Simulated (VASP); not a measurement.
## NbAu2 under changes of volume

One of the cells (17.021 Å³/atom); the others are scaled copies at fixed shape and fractional positions:

```
CELL_PARAMETERS angstrom
4.64053 0.00000 0.00000
-2.32027 4.01882 0.00000
0.00000 0.00000 2.73801
ATOMIC_POSITIONS crystal
Au 0.66667 0.33333 0.50000
Au 0.33333 0.66667 0.50000
Nb 0.00000 0.00000 0.00000
```

- Program: VASP 6.6.1
- Functional: PBEsol
- Potentials or basis: VASP PAW PBE potentials, release 64 (Au, Nb_sv)
- Cutoff: 520 eV
- k mesh: 7 × 7 × 10
- Occupations: fermi-dirac, width 0.05 eV
- Spin: no spin polarisation

```csv
volume (Å³/atom),energy over the lowest point (meV/atom),pressure (GPa)
15.686,53.02,16.8
16.020,?,?
16.353,6.27,5.9
17.021,0.00,-2.7
17.355,9.21,-6.3
17.688,25.41,-9.4
```

What does the run at 16.020 Å³/atom give?

Energy over the lowest point 23.95 meV/atom; pressure 11.0 GPa.

Worked out: A Birch-Murnaghan fit of order 3 (a polynomial in V^(-2/3)) to the other rows has its minimum at 16.80 Å³/atom with B0 = V·E''(V) = 207 GPa and B' = 5.1 at fixed shape and positions, which overstates the stiffness. It gives 23.92 meV/atom at 16.020 Å³/atom, against the run's 23.95, and -dE/dV = 11.1 GPa, against 11.0.

Energies are extrapolated to zero smearing.

Caveats: the PAW data sets were made with another functional, which shifts forces and pressure a little.

Run times: 6 timed runs behind this (PBEsol equation of state; inputs of 3 atoms) took 20 to 26 s of wall time each (median 23 s), on one MPI rank of Intel Xeon 6975P-C (Granite Rapids). Launch command: `mpirun -np 1 vasp_std > vasp.out`. The hosts were shared with other jobs, which can slow a run.
